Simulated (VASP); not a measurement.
# SrLi2SnS4 (I-42m) in VASP: a series of runs, part 2 of 3

VASP 6.6.1.

## 3. Single point, LDA

INCAR

```
PREC     = Accurate       # precision mode
ENCUT    = 520            # plane-wave cutoff, eV
EDIFF    = 1E-7           # SCF threshold, eV
ISMEAR   = 0              # smearing method
SIGMA    = 0.01           # smearing width, eV
LREAL    = False          # projectors in reciprocal space
LASPH    = True           # aspherical terms in the spheres
NELM     = 80             # most SCF steps
ALGO     = Normal         # electronic algorithm
ISIF     = 2              # what is computed and relaxed
LWAVE    = False          # write WAVECAR
LCHARG   = False          # write CHGCAR
GGA      = CA             # functional
NBANDS   = 37             # bands
LUSENCCL = False
```

KPOINTS

```
Automatic mesh
0
Gamma
  4 4 4
```

POSCAR

```
SrLi2SnS4
1.0
   -3.3295000000      3.3295000000      3.9590000000
    3.3295000000     -3.3295000000      3.9590000000
    3.3295000000      3.3295000000     -3.9590000000
Li Sr Sn S
2 1 1 4
Direct
    0.2500000000      0.7500000000      0.5000000000
    0.7500000000      0.2500000000      0.5000000000
    0.5000000000      0.5000000000      0.0000000000
    0.0000000000      0.0000000000      0.0000000000
    0.0352600000      0.0352600000      0.4132000000
    0.9647400000      0.3779400000      0.0000000000
    0.6220600000      0.6220600000      0.5868000000
    0.3779400000      0.9647400000      0.0000000000
```

Potentials or basis: VASP PAW LDA potentials, release 64 (Li_sv, Sr_sv, Sn_d, S).

On the command line:

```
$ cat potpaw_LDA.64/Li_sv/POTCAR potpaw_LDA.64/Sr_sv/POTCAR potpaw_LDA.64/Sn_d/POTCAR potpaw_LDA.64/S/POTCAR > POTCAR
$ mpirun -np 1 vasp_std > vasp.out
```

OUTCAR:

```text
PREC = Accurate
   ENCUT = 520
   EDIFF = 1E-7
   ISMEAR = 0
   LREAL = False
   LASPH = True
   NELM = 80
   ISIF = 2
   GGA = CA

 ion  position               nearest neighbor table
   1  0.250  0.750  0.500-   5 2.47   8 2.47   7 2.47   6 2.47
   2  0.750  0.250  0.500-   5 2.47   6 2.47   7 2.47   8 2.47
   3  0.500  0.500  0.000-   7 3.08   6 3.08   8 3.08   5 3.08   5 3.25   7 3.25   8 3.25   6 3.25
                             4 3.96   4 3.96
   4  0.000  0.000  0.000-   5 2.37   7 2.37   6 2.37   8 2.37   3 3.96   3 3.96
   5  0.035  0.035  0.413-   4 2.37   2 2.47   1 2.47   3 3.08   3 3.25
   6  0.965  0.378  0.000-   4 2.37   2 2.47   1 2.47   3 3.08   3 3.25
   7  0.622  0.622  0.587-   4 2.37   2 2.47   1 2.47   3 3.08   3 3.25
   8  0.378  0.965  0.000-   4 2.37   1 2.47   2 2.47   3 3.08   3 3.25

  LATTYP: Found a body centered tetragonal cell.
 ALAT       =     6.6590000000
 C/A-ratio  =     1.1890674275

  Lattice vectors:

 A1 = (  -3.3295000000,   3.3295000000,   3.9590000000)
 A2 = (   3.3295000000,  -3.3295000000,   3.9590000000)
 A3 = (   3.3295000000,   3.3295000000,  -3.9590000000)

Analysis of symmetry for initial positions (statically):
=====================================================================
 Subroutine PRICEL returns:
 Original cell was already a primitive cell.

 Routine SETGRP: Setting up the symmetry group for a
 body centered tetragonal supercell.

 Subroutine GETGRP returns: Found  8 space group operations
 (whereof  8 operations were pure point group operations)
 out of a pool of 16 trial point group operations.

The static configuration has the point symmetry D_2d.

Analysis of symmetry for dynamics (positions and initial velocities):
=====================================================================
 Subroutine PRICEL returns:
[... 131 lines left out ...]
  Fermi-wavevector in a.u.,A,eV,Ry     =   1.105108  2.088352 16.616315  1.221265
  Thomas-Fermi vector in A             =   2.241591
   LORBIT       =      0    0 simple, 1 ext, 2 COOP (PROOUT), +10 PAW based schemes
   GGA     = CA    functional components
   LHFCALC =     F    Hartree Fock is set to
   AEXX    =    0.0000 exact exchange contribution
   IVDW    =     0    specifies the selected vdW correction
   LEPSILON=     F    determine dielectric tensor
   LRPA    =     F    only Hartree local field effects (RPA)
 non-spin polarized calculation
 Gauss-broadening in eV      SIGMA  =   0.01
  energy-cutoff  :      520.00
  volume of cell :      175.55
 maximum number of plane-waves:      4752
 NGX is ok and might be reduce to    48
   NGX = 23   NGY = 23   NGZ = 23

 number of electron      54.0000021 magnetization

 Free energy of the ion-electron system (eV)
  ---------------------------------------------------
  ext. energy  EPLUGINS =         0.00000000
  ---------------------------------------------------
  free energy    TOTEN  =       -39.38604337 eV

  energy without entropy =      -39.38604337  energy(sigma->0) =      -39.38604337

 E-fermi :   2.8710     XC(G=0):  -9.2658

 val. band max:        2.7454499235   @ k =   0.5000   0.5000   0.5000
 cond. band min:       5.2255117621   @ k =   0.5000   0.5000   0.5000
 fundamental gap:      2.4800618386
 Fermi energy:         2.8710195237

 k-point     1 :       0.0000    0.0000    0.0000
  band No.  band energies     occupation
      1     -40.8356      2.00000
      2     -40.8352      2.00000
      3     -31.1761      2.00000
      4     -18.1485      2.00000
      5     -18.1485      2.00000
      6     -18.1367      2.00000
[... 509 lines left out ...]
     36       9.1699      0.00000
     37       9.7556      0.00000

------------------------ aborting loop because EDIFF is reached ----------------------------------------

  FORCE on cell =-STRESS in cart. coord.  units (eV):
  Direction    XX          YY          ZZ          XY          YZ          ZX
  --------------------------------------------------------------------------------------
  -------------------------------------------------------------------------------------
  Total       -1.8403797     -1.8403797     -1.3814355      0.0000000      0.0000000      0.0000000
  in kB      -16.7963338    -16.7963338    -12.6077526      0.0000000      0.0000000      0.0000000
  external PRESSURE =     -15.4001400 kB  Pullay stress =       0.0000000 kB

 VOLUME and BASIS-vectors are now :
 -----------------------------------------------------------------------------
  energy-cutoff  :      520.00
  volume of cell :      175.55
      direct lattice vectors                 reciprocal lattice vectors
    -3.329500000  3.329500000  3.959000000     0.000000000  0.150172699  0.126294519
     3.329500000 -3.329500000  3.959000000     0.150172699  0.000000000  0.126294519
     3.329500000  3.329500000 -3.959000000     0.150172699  0.150172699  0.000000000

 POSITION                                       TOTAL-FORCE (eV/Angst)
 -----------------------------------------------------------------------------------
      3.32950     -0.00000      1.97950         0.000000     -0.000000     -0.000000
     -0.00000      3.32950      1.97950         0.000000      0.000000      0.000000
      0.00000      0.00000      3.95900         0.000000      0.000000      0.000000
      0.00000      0.00000      0.00000         0.000000      0.000000      0.000000
      1.37575      1.37575     -1.35667         0.153959      0.153959     -0.202814
     -1.95375      1.95375      5.31567         0.153959     -0.153959      0.202814
      1.95375      1.95375      2.60233        -0.153959     -0.153959     -0.202814
      1.95375     -1.95375      5.31567        -0.153959      0.153959      0.202814
 -----------------------------------------------------------------------------------
    total drift:                               -0.000001     -0.000001     -0.000001

  FREE ENERGIE OF THE ION-ELECTRON SYSTEM (eV)
  ---------------------------------------------------
  free  energy   TOTEN  =       -39.3860433730 eV

  energy  without entropy=      -39.3860433730  energy(sigma->0) =      -39.38604337
```

stdout:

```text
Offloading initialized ...    1 GPUs detected
 POSCAR found type information on POSCAR LiSrSnS
 POSCAR found :  4 types and       8 ions
 scaLAPACK will be used selectively (only on CPU)
 LDA part: xc-table for (Slater(with rela. corr.)+CA(PZ))
 , standard interpolation
 POSCAR, INCAR and KPOINTS ok, starting setup
 FFT: planning ... GRIDC
 FFT: planning ... GRID_SOFT
 FFT: planning ... GRID
 WAVECAR not read
 entering main loop
```

It took 58 s on 1 × NVIDIA H100 80GB with 1 thread of AMD EPYC 7R13 (Zen 3), shared host; peak memory 1.4 GiB.

Results:

```yaml
Free_energy: -39.3860 eV
Largest_force: 0.298 eV/Å
Band_gap_on_the_k_mesh: 2.48 eV
```

Forces on the atoms (eV/Å):
```
Li   0.000  0.000  0.000
Li   0.000  0.000  0.000
Sr   0.000  0.000  0.000
Sn   0.000  0.000  0.000
S    0.154  0.154 -0.203
S    0.154 -0.154  0.203
S   -0.154 -0.154 -0.203
S   -0.154  0.154  0.203
```

Caveat: the cutoff is under 1.25 times the usual one of these potentials, so pressure, stress and relaxed cells hold a basis-set (Pulay) error; spin-orbit coupling is left out, which moves the levels of the heavy elements.

[end of part 2 of 3]
